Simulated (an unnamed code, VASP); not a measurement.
**TaS2 in two plane-wave programs**

Aim: how closely do two programs agree when they are given the same cell, functional and k mesh? The cell is a member of a volume series, scaled by 0.96 from a relaxed one, so a pressure remains.

Program: the unnamed code. Level of theory: plane waves, with VASP 6.6.1 beside it; single point at PBEsol. Results are calculated unless marked as measured.

**1. The starting structure**

The structure is trigonal, space group P-3m1 (No. 164). Conventional cell: a = 3.275 Å, b = 3.275 Å, c = 5.856 Å, α = 90.00°, β = 90.00°, γ = 120.00°. Nearest to Ta lie 6 S at 2.43 Å. Nearest to S lie 3 Ta at 2.43 Å. Farther neighbours and most contacts between anions are not listed.

Structure file:

```cif
data_structure
_symmetry_space_group_name_H-M 'P 1'
_symmetry_Int_Tables_number 1
_cell_length_a 3.2752
_cell_length_b 3.2752
_cell_length_c 5.8559
_cell_angle_alpha 90.000
_cell_angle_beta 90.000
_cell_angle_gamma 120.000
_cell_volume 54.40
loop_
_atom_site_label
_atom_site_type_symbol
_atom_site_fract_x
_atom_site_fract_y
_atom_site_fract_z
_atom_site_occupancy
Ta1 Ta 0.00000 0.00000 0.00000 1
S2 S 0.33333 0.66667 0.25958 1
S3 S 0.66667 0.33333 0.74042 1
```

**2. VASP: single point, PBEsol**

With cell and atoms fixed, the geometry can't cause a difference; cores, projectors, grids and the points listed under the comparison can.

Lines of VASP's logs that name or quote its potential files are left out.

INCAR reads:

```
SYSTEM = TaS2
PREC = Accurate
ENCUT = 400
EDIFF = 1E-06
NELM = 100
ISMEAR = 0
SIGMA = 0.05
LREAL = .FALSE.
ALGO = Normal
GGA = PS
NBANDS = 17
LASPH = .TRUE.
LORBIT = 11
LWAVE = .FALSE.
LCHARG = .FALSE.
KPAR = 2
ISIF = 2
```

POSCAR reads:

```
TaS2
1.0
    3.2752108350      0.0000000000      0.0000000000
   -1.6376054175      2.8364157859      0.0000000000
    0.0000000000      0.0000000000      5.8558724887
Ta S
1 2
Direct
    0.0000000000      0.0000000000      0.0000000000
    0.3333333333      0.6666666667      0.2595803480
    0.6666666667      0.3333333333      0.7404196520
```

KPOINTS reads:

```
Automatic mesh
0
Gamma
9 9 5
0 0 0
```

Potentials, in the order of the species: Ta_pv and S (PBE family, release 64).

Launch:

```
mpirun -np 2 vasp_std
```

Numbers of over 12 decimals in the logs are rounded to 6 here.

The program printed:

```text
[banner, memory and clock lines left out]
running    2 mpi-ranks, on    1 nodes
 distrk:  each k-point on    1 cores,    2 groups
 distr:  one band on    1 cores,    1 groups

 POSCAR found type information on POSCAR TaS
 POSCAR found :  2 types and       3 ions
|                                                                             |
|               ----> ADVICE to this user running VASP <----                  |
|                                                                             |
|     You enforced a specific xc type in the INCAR file but a different       |
|     [... a line on the potential file left out ...]
|     I HOPE YOU KNOW WHAT YOU ARE DOING!                                     |
|                                                                             |

 LDA part: xc-table for (Slater+PW92), standard interpolation
 POSCAR, INCAR and KPOINTS ok, starting setup
 FFT: planning ... GRIDC
 FFT: planning ... GRID_SOFT
 FFT: planning ... GRID
 WAVECAR not read
 entering main loop
       N       E                     dE             d eps       ncg     rms          rms(c)
DAV:   1     0.124739020887E+03    0.12474E+03   -0.10201E+04  1708   0.101E+03
DAV:   2    -0.209261464242E+02   -0.14567E+03   -0.14314E+03  2253   0.269E+02
DAV:   3    -0.258339854333E+02   -0.49078E+01   -0.48715E+01  2174   0.493E+01
DAV:   4    -0.258842932369E+02   -0.50308E-01   -0.50283E-01  2329   0.543E+00
DAV:   5    -0.258851156844E+02   -0.82245E-03   -0.82231E-03  2236   0.659E-01    0.217E+01
DAV:   6    -0.246719401511E+02    0.12132E+01   -0.49101E+00  2022   0.142E+01    0.111E+01
DAV:   7    -0.245478297528E+02    0.12411E+00   -0.79456E-01  1882   0.512E+00    0.421E+00
DAV:   8    -0.245324409763E+02    0.15389E-01   -0.15300E-01  2279   0.251E+00    0.113E+00
DAV:   9    -0.245294860093E+02    0.29550E-02   -0.72572E-03  2177   0.624E-01    0.458E-01
DAV:  10    -0.245290383183E+02    0.44769E-03   -0.40653E-03  2017   0.405E-01    0.739E-02
DAV:  11    -0.245290608216E+02   -0.22503E-04   -0.36341E-04  1922   0.119E-01    0.359E-02
DAV:  12    -0.245290697678E+02   -0.89462E-05   -0.63620E-05  2168   0.565E-02    0.166E-02
DAV:  13    -0.245290667399E+02    0.30279E-05   -0.20895E-05  2034   0.310E-02    0.428E-03
DAV:  14    -0.245290668094E+02   -0.69513E-07   -0.10031E-06  1067   0.781E-03
   1 F= -.24529067E+02 E0= -.24527714E+02  d E =-.270639E-02
```

Hardware: 2 MPI ranks of Intel Xeon 6975P-C (Granite Rapids), shared host.

Parts of OUTCAR (step 2):

```text
ion  position               nearest neighbor table
   1  0.000  0.000  0.000-   2 2.43   3 2.43   3 2.43   2 2.43   3 2.43   2 2.43
   2  0.333  0.667  0.260-   1 2.43   1 2.43   1 2.43
   3  0.667  0.333  0.740-   1 2.43   1 2.43   1 2.43

  LATTYP: Found a hexagonal cell.
 ALAT       =     3.2752108350
 C/A-ratio  =     1.7879375661

 Subroutine GETGRP returns: Found 12 space group operations
 (whereof 12 operations were pure point group operations)

The static configuration has the point symmetry D_3d.

 Found     50 irreducible k-points:

   k-points           NKPTS =     50   k-points in BZ     NKDIM =     50   number of bands    NBANDS=     17

   dimension x,y,z NGX =    24 NGY =   24 NGZ =   40
   dimension x,y,z NGXF=    48 NGYF=   48 NGZF=   80

   ENCUT  =  400.0 eV  29.40 Ry    5.42 a.u.   5.34  5.34  9.55*2*pi/ulx,y,z

   NELECT =      23.0000    total number of electrons

 k-points in reciprocal lattice and weights: Automatic mesh
   0.00000000  0.00000000  0.00000000       0.002
   0.11111111 -0.00000000  0.00000000       0.015
   0.22222222 -0.00000000  0.00000000       0.015
   0.33333333  0.00000000  0.00000000       0.015
   0.44444444 -0.00000000  0.00000000       0.015
   0.11111111  0.11111111  0.00000000       0.015
   0.22222222  0.11111111  0.00000000       0.030
   0.33333333  0.11111111  0.00000000       0.030
   0.44444444  0.11111111  0.00000000       0.015
[...]
-0.22222222 -0.44444444  0.40000000       0.030
   0.33333333  0.33333333  0.40000000       0.010

 average (electrostatic) potential at core
       1 -37.1254       2 -85.9069       3 -85.9069

 E-fermi :   5.9429

 k-point     1 :       0.0000    0.0000    0.0000
  band No.  band energies     occupation
    ...
      8       2.0951      2.00000
      9       4.7288      2.00000
     10       5.5363      2.00000
     11       5.5363      2.00000
     12       5.8887      1.87450
     13       6.1946      0.00000
     14       6.1946      0.00000
     15      10.0442      0.00000
     16      10.0442      0.00000
     17      11.4263      0.00000

 k-point     2 :       0.1111   -0.0000    0.0000
  band No.  band energies     occupation
    ...
      8       2.1974      2.00000
      9       4.1289      2.00000
     10       4.8035      2.00000
     11       4.8410      2.00000
     12       5.8692      1.96288
     13       6.6978      0.00000
     14       6.9314      0.00000
     15       9.7649      0.00000
     16      10.0681      0.00000
     17      12.4380      0.00000

 k-point     3 :       0.2222   -0.0000    0.0000
  band No.  band energies     occupation
    ...
      8       2.1737      2.00000
      9       2.3562      2.00000
     10       4.1304      2.00000
     11       4.4009      2.00000
     12       5.5185      2.00000
     13       7.2998      0.00000
     14       7.6381      0.00000
     15      10.2888      0.00000
     16      10.3837      0.00000
     17      13.2525      0.00000

  Total        2.0250562      2.0250562      2.1870947      0.0000000      0.0000000      0.0000000
  in kB       59.6412709     59.6412709     64.4135748      0.0000000      0.0000000      0.0000000
  external PRESSURE =      61.2320389 kB  Pullay stress =       0.0000000 kB

  energy-cutoff  :      400.00
  volume of cell :       54.40
      direct lattice vectors                 reciprocal lattice vectors
     3.275210835  0.000000000  0.000000000     0.305323856  0.176278810  0.000000000
    -1.637605418  2.836415786  0.000000000     0.000000000  0.352557620  0.000000000
     0.000000000  0.000000000  5.855872489     0.000000000  0.000000000  0.170768746

 POSITION                                       TOTAL-FORCE (eV/Angst)
 -----------------------------------------------------------------------------------
      0.00000      0.00000      0.00000         0.000000      0.000000     -0.000000
     -0.00000      1.89094      1.52007         0.000000      0.000000      0.683156
      1.63761      0.94547      4.33580        -0.000000     -0.000000     -0.683156
 -----------------------------------------------------------------------------------
    total drift:                               -0.000000     -0.000000      0.000000

  FREE ENERGIE OF THE ION-ELECTRON SYSTEM (eV)
  ---------------------------------------------------
  free  energy   TOTEN  =       -24.5290668094 eV

  energy  without entropy=      -24.5263604167  energy(sigma->0) =      -24.52771361

 total charge
# of ion       s       p       d       tot
------------------------------------------
    1        0.316   6.244   2.372   8.932
    2        1.351   2.376   0.000   3.727
    3        1.351   2.376   0.000   3.727
--------------------------------------------------
tot          3.017  10.997   2.372  16.386

[... 3 further parts left out ...]
```

This run has no spin polarisation. Its electron count is odd, so without a moment it is a metal by construction. The scan keeps the cell's shape and the fractional positions fixed.

**3. The unnamed code: single point, PBEsol**

The unnamed code runs on its default PAW (the set named soft_2) files.

The same cell, functional, mesh and smearing now go to the unnamed code, which takes its cutoff from its data sets.

input.yaml reads:

```yaml
crystal:
  lattice:
    - [3.275210835, 0.0, 0.0]
    - [-1.6376054175, 2.8364157859, 0.0]
    - [0.0, 0.0, 5.8558724887]
  atoms:
    - { symbol: Ta, position: [0.0, 0.0, 0.0] }
    - { symbol: S, position: [0.3333333333, 0.6666666667, 0.259580348] }
    - { symbol: S, position: [0.6666666667, 0.3333333333, 0.740419652] }
hamiltonian:
  xc: pbesol
  pseudopotentials: { kind: paw }
kpoints:
  mp_grid: { grid: [9, 9, 5] }
scf:
  occupations: { method: gaussian, width: 0.05 }
  n_extra_bands: 4
output:
  forces: true
  stress: true
  eigenvalues: true
```

Launch:

```
dft run input.yaml --threads 2 --pin off --max-ram 4608MiB --backend cpu --events-out ev --progress --plain --runs-dir out
```

The program printed:

```text
scf.n_extra_bands = 4 over 13 filled bands (N_el = 25.0): the run solves 17 bands
Engine: dft, aarch64-unknown-linux-gnu
Pseudopotentials: kind: paw
Pseudopotential: Ta, paw, valence charge 13, recommended cutoff 420 eV (normal), Ta.paw
Pseudopotential: S, paw, valence charge 6, recommended cutoff 420 eV (normal), S.paw
Functional definition: PBEsol
  exchange = pbesol_x
  correlation = pbesol_c
Crystal: 3 atoms, lattice volume = 54.400 Å³
Basis set: ecut = 420 eV, 1087 PW (Γ), exchange–correlation on 48×48×80 points (8 copies of the dense FFT grid, shifted against one another)
Bands: 17, of which v1, the nominal top of the filled ones, is band 13 counted from 1 (12 counted from 0)
Symmetry: 12 space group operations
Space group: P-3m1 (ITA 164), of the structure as read, at distance tolerance 3.8e-5 Å
k-points: 50 of 405
Non-local potential: Ta, projectors of the file, l = 0: 3, l = 1: 2, l = 2: 2, l = 3: 1
Non-local potential: S, projectors of the file, l = 0: 2, l = 1: 2, l = 2: 2
PAW form: soft (Blöchl's): semilocal exchange-correlation on the pseudo side does not see the compensation charge
PAW frozen core: Ta, regenerated for the run's functional, and the local potential with it (the file was generated under x = pbe(κ = 0.804, μ = 0.219515), c = pbe(β = 0.066725))
PAW frozen core: S, regenerated for the run's functional, and the local potential with it (the file was generated under x = pbe(κ = 0.804, μ = 0.219515), c = pbe(β = 0.066725))
PAW one-centre angular grid: Ta, 590 points (default); XC on 64 Gauss nodes
PAW one-centre angular grid: S, 110 points (default); XC on 64 Gauss nodes
Initial density: superposition of atomic densities (neutral atoms: chi_scale 0, normalization atom), corrected by the library's trained network
Initial wavefunctions: pseudopotential atomic-orbital guess
Functional: x = pbesol(κ = 0.804, μ = 0.123457), c = pbesol(β = 0.046)
SCF iter   1: F=—  HF=-11579.539369 eV  |F-HF|=—  |Δ(HF+E_count)|=         —  Δρ=6.26e-3  dr2=3.24e-2  ethr=1.77e-3  ⟨swp⟩=5.7  Hψ=4754  notcnv=0
preconditioner: auto → Kerker (q_TF=auto, 2.397 Å⁻¹)  [metal: Δε(μ)=0.026 eV  Ē_g=9.034 eV  σ=0.050 eV  W_gap=0.27  n_scr=10 (ndim 8)  ℏωp=20.8 eV  f_vac=0.007  D(μ)=1.95/eV (n_scr^D=22)]
SCF iter   2: F=—  HF=-11579.532431 eV  |F-HF|=—  |Δ(HF+E_count)|=   6.94e-3  Δρ=2.42e-3  dr2=3.66e-3  ethr=1.30e-4  ⟨swp⟩=1.9  Hψ=1343  notcnv=0  defer=11
preconditioner: auto → none  [insulator: Δε(μ)=0.090 eV  Ē_g=9.071 eV  σ=0.050 eV  W_gap=0.50  n_scr=10 (ndim 8)  ℏωp=20.8 eV  f_vac=0.007  D(μ)=2.12/eV (n_scr^D=22)  ε∞_Penn≈6.2]
SCF iter   3: F=—  HF=-11579.531868 eV  |F-HF|=—  |Δ(HF+E_count)|=   5.63e-4  Δρ=6.19e-4  dr2=3.37e-4  ethr=1.46e-5  ⟨swp⟩=2.0  Hψ=1262  notcnv=0  defer=11
SCF iter   4: F=—  HF=-11579.531861 eV  |F-HF|=—  |Δ(HF+E_count)|=   6.74e-6  Δρ=2.34e-4  dr2=7.26e-5  ethr=1.35e-6  ⟨swp⟩=2.0  Hψ=1158  notcnv=0  defer=11
SCF iter   5: F=—  HF=-11579.531808 eV  |F-HF|=—  |Δ(HF+E_count)|=   5.31e-5  Δρ=7.06e-5  dr2=1.96e-6  ethr=2.90e-7  ⟨swp⟩=2.0  Hψ=1140  notcnv=0  defer=11
SCF iter   6: F=-11579.531809 eV  HF=-11579.531809 eV  |F-HF|=4.25e-8  |Δ(HF+E_count)|=   1.02e-6  Δρ=1.16e-5  dr2=4.45e-8  ethr=4.00e-10  ⟨swp⟩=5.5  Hψ=3983  notcnv=0
SCF 1 converged in 6 iterations: F = -11579.531809 eV  dr2 = 4.45e-8
  greatest PAW one-centre occupation: 1.000 electrons in one spin orbital (limit 2), on the Ta atom at site 0 (counted from 0), in its partial waves of l = 0
SCF converged after 6 iterations
Free energy (F): -11579.531809 eV
Harris-Foulkes:  -11579.531809 eV  (|F-HF|=4.25e-8)
Internal energy: -11579.529128 eV  (E = F + TS)
E sigma→0 (E₀):  -11579.530469 eV
Entropy (-TS):   -0.002681 eV (-0.894 meV/atom)
Fermi energy:    11.193362 eV
--- Per-component energies (eV) ---
  E_band       = -169.800536
  E_kinetic    = 583.852354
  E_local      = -1347.915939  (includes V_loc(G=0)·N_el)
  E_nonlocal   = 74.867979
  E_hartree    = 513.155358
  E_xc         = -411.206126
  E_vxc        = -381.115747  (∫ρ·V_xc dr)
  E_paw        = -9441.332866  (= ΣΔE_a)
  E_vpaw       = -125.805261  (= ΣTr[D̂ρ^β])
  E_aug_tail   = 0.000138  (compensation charges beyond the density's cutoff)
  E_ewald      = -1551.287571
  E_core_change = 0.337545  (= ΣΔE_core)
  E_smearing   = -0.002681  (= −TS)
  E_closure    = 0.000000  (closes the sum)
  Σ components = -11579.531809   (vs F -11579.531809, Δ=0.00e0)
--- Forces (eV/Å), atoms counted from 1 ---
  atom   1  Ta     0.00000000     0.00000000     0.00000000
  atom   2  S      0.00000000    -0.00000000     0.66088813
  atom   3  S     -0.00000000     0.00000000    -0.66088813
  max |Σ_I F_I| component: 1.71e-30 eV/Å
--- Stress (GPa, compression-positive) ---
        5.826386       0.000000       0.000000
       -0.000000       5.826386      -0.000000
        0.000000      -0.000000       6.228228
  P = ⅓ Tr σ = 5.9603 GPa (59.603 kbar)
--- Band table (eV; the first three rows and the last of 50) ---
  k-point 0: bands = [... 9 lower, 9.9810, 10.7800, 10.7800, 11.1373, 11.4398, 11.4398, 15.2823, 15.2823]
  k-point 1: bands = [... 9 lower, 8.9591, 10.7175, 10.7175, 11.4284, 11.4284, 11.8293, 15.4439, 15.4439]
  k-point 2: bands = [... 9 lower, 7.6520, 10.6209, 10.6209, 11.4094, 11.4094, 12.3508, 15.7202, 15.7202]
  k-point 49: bands = [... 9 lower, 7.3788, 7.6386, 7.6386, 12.6356, 12.6356, 12.9081, 16.5438, 16.5438]
```

Wall time 2.4 s (2 threads of Arm Neoverse N1, shared host); peak memory 0.34 GiB.

The run ends at a pressure of 5.96 GPa, with forces up to 0.66 eV/Å.

**4. Differences**

Known differences besides the PAW data sets themselves: the data sets hold 25 valence electrons in the unnamed code (default PAW (the set named soft_2) files) and 23 in VASP; the cutoff is 420 eV in the unnamed code and 400 eV in VASP; the unnamed code makes its cores anew for this functional, VASP keeps those of its PBE data sets. Total energies have different zeros and are not compared.

The two programs side by side:

| quantity | unnamed code | VASP | difference |
| --- | --- | --- | --- |
| pressure (GPa) | 5.96 | 6.12 | -0.16 |

Forces (eV/Å; atoms numbered as in POSCAR):

| atom | unnamed code x, y, z | VASP x, y, z |
| --- | --- | --- |
| Ta1 | 0.000, 0.000, 0.000 | 0.000, 0.000, 0.000 |
| S2 | 0.000, 0.000, 0.661 | 0.000, 0.000, 0.683 |
| S3 | 0.000, 0.000, -0.661 | 0.000, 0.000, -0.683 |

The forces differ by 10 meV/Å r.m.s., which is 3.3 % of the r.m.s. force of 0.32 eV/Å (both taken over all components).

**5. The unnamed code: single point, PBEsol**

A single point gives forces, pressure and levels at one fixed geometry, so differences don't come from the geometry; what else differs is listed under the comparison. The cell compared in this pair holds 57.80 Å³, against 54.40 Å³ for the pair before.

The cell is a member of a volume series, scaled by 1.02 from a relaxed one, so a pressure remains.

input.yaml, the sections that differ from step 3:

```yaml
crystal:
  lattice:
    - [3.3420702537, 0.0, 0.0]
    - [-1.6710351268, 2.8943177409, 0.0]
    - [0.0, 0.0, 5.9754129549]
  atoms:
    - { symbol: Ta, position: [0.0, 0.0, 0.0] }
    - { symbol: S, position: [0.3333333333, 0.6666666667, 0.259580348] }
    - { symbol: S, position: [0.6666666667, 0.3333333333, 0.740419652] }
output:
  forces: true
  stress: true
  eigenvalues: true
  write_density: true
  write_potential: true
  elf: true
  volumetric_format: npy
# hamiltonian, kpoints, scf: as in step 3
```

The program printed:

```text
[...]
Crystal: 3 atoms, lattice volume = 57.800 Å³
Basis set: ecut = 420 eV, 1147 PW (Γ), exchange–correlation on 48×48×80 points (8 copies of the dense FFT grid, shifted against one another)
Bands: 17, of which v1, the nominal top of the filled ones, is band 13 counted from 1 (12 counted from 0)
Symmetry: 12 space group operations
[...]
k-points: 50 of 405
[...]
--- Band table (eV; the first three rows and the last of 50) ---
  k-point 0: bands = [... 9 lower, 9.0367, 9.7753, 9.7753, 10.2690, 10.5183, 10.5183, 14.0963, 14.0963]
  k-point 1: bands = [... 9 lower, 8.1167, 9.7191, 9.7191, 10.5087, 10.5087, 10.8405, 14.2350, 14.2350]
  k-point 2: bands = [... 9 lower, 6.8988, 9.6316, 9.6316, 10.4929, 10.4929, 11.2701, 14.4697, 14.4697]
  k-point 49: bands = [... 9 lower, 6.6026, 6.8278, 6.8278, 11.6499, 11.6499, 11.8651, 15.2735, 15.2735]
[key lines of the parts left out:]
SCF converged after 7 iterations
Free energy (F): -11579.560994 eV
Fermi energy:    10.271732 eV
P = ⅓ Tr σ = -2.7583 GPa (-27.583 kbar)
```

Wall time 3.5 s (2 threads); peak memory 0.34 GiB; 6.2 s of CPU time.

The run ends at a pressure of -2.76 GPa, with forces up to 0.32 eV/Å.

**6. VASP: single point, PBEsol**

The same cell, functional, mesh and smearing now go to VASP, with its own data sets and cutoff.

INCAR is that of step 2.

POSCAR reads:

```
TaS2
1.0
    3.3420702537      0.0000000000      0.0000000000
   -1.6710351268      2.8943177409      0.0000000000
    0.0000000000      0.0000000000      5.9754129549
Ta S
1 2
Direct
    0.0000000000      0.0000000000      0.0000000000
    0.3333333333      0.6666666667      0.2595803480
    0.6666666667      0.3333333333      0.7404196520
```

KPOINTS is that of step 2.

Launch:

```
mpirun -np 2 vasp_std
```

The program printed:

```text
[banner, memory and clock lines left out]
running    2 mpi-ranks, on    1 nodes
[...]
[... a notice as in an earlier step ...]

 LDA part: xc-table for (Slater+PW92), standard interpolation
 POSCAR, INCAR and KPOINTS ok, starting setup
[...]
entering main loop
       N       E                     dE             d eps       ncg     rms          rms(c)
DAV:   1     0.125971812487E+03    0.12597E+03   -0.10025E+04  1716   0.990E+02
DAV:   2    -0.208125631785E+02   -0.14678E+03   -0.14452E+03  2217   0.268E+02
DAV:   3    -0.260133714426E+02   -0.52008E+01   -0.51706E+01  2262   0.499E+01
DAV:   4    -0.260682784422E+02   -0.54907E-01   -0.54865E-01  2310   0.560E+00
[...]
DAV:  12    -0.245624450507E+02   -0.13232E-04   -0.31472E-05  2105   0.433E-02    0.115E-02
DAV:  13    -0.245624442175E+02    0.83319E-06   -0.10832E-05  2053   0.221E-02    0.424E-03
DAV:  14    -0.245624443003E+02   -0.82782E-07   -0.92328E-07  1157   0.652E-03
   1 F= -.24562444E+02 E0= -.24560999E+02  d E =-.289146E-02
```

Parts of OUTCAR (step 6):

```text
  Total       -0.9432448     -0.9432448     -0.9898365     -0.0000000      0.0000000      0.0000000
  in kB      -26.1460010    -26.1460010    -27.4374887     -0.0000000      0.0000000      0.0000000
  external PRESSURE =     -26.5764969 kB  Pullay stress =       0.0000000 kB

 POSITION                                       TOTAL-FORCE (eV/Angst)
 -----------------------------------------------------------------------------------
      0.00000      0.00000      0.00000         0.000000     -0.000000      0.000000
     -0.00000      1.92955      1.55110         0.000000     -0.000000     -0.305410
      1.67104      0.96477      4.42431        -0.000000      0.000000      0.305410
 -----------------------------------------------------------------------------------
    total drift:                               -0.000000     -0.000000      0.000000

  FREE ENERGIE OF THE ION-ELECTRON SYSTEM (eV)
  ---------------------------------------------------
  free  energy   TOTEN  =       -24.5624443003 eV

  energy  without entropy=      -24.5595528366  energy(sigma->0) =      -24.56099857

[... 1 part as in an earlier step ...]

[... 2 further parts left out ...]
[key lines of the parts left out:]
E-fermi :   5.3271
```

The run ends at a pressure of -2.66 GPa, with forces up to 0.31 eV/Å.

[end of part 1 of 2]

[Lines on the potential files, build, host, timing and source positions are cut from VASP's logs without a mark.]

[Logs are printed without paths, hosts, clocks, repeated set-up lines and the standing remarks that a program may print on its own settings, such as how far it seeks lower states.]

[Hosts, paths, dates, database ids (printed as entryN), source tags and the programs' standing remarks are cut or masked in the printed files.]
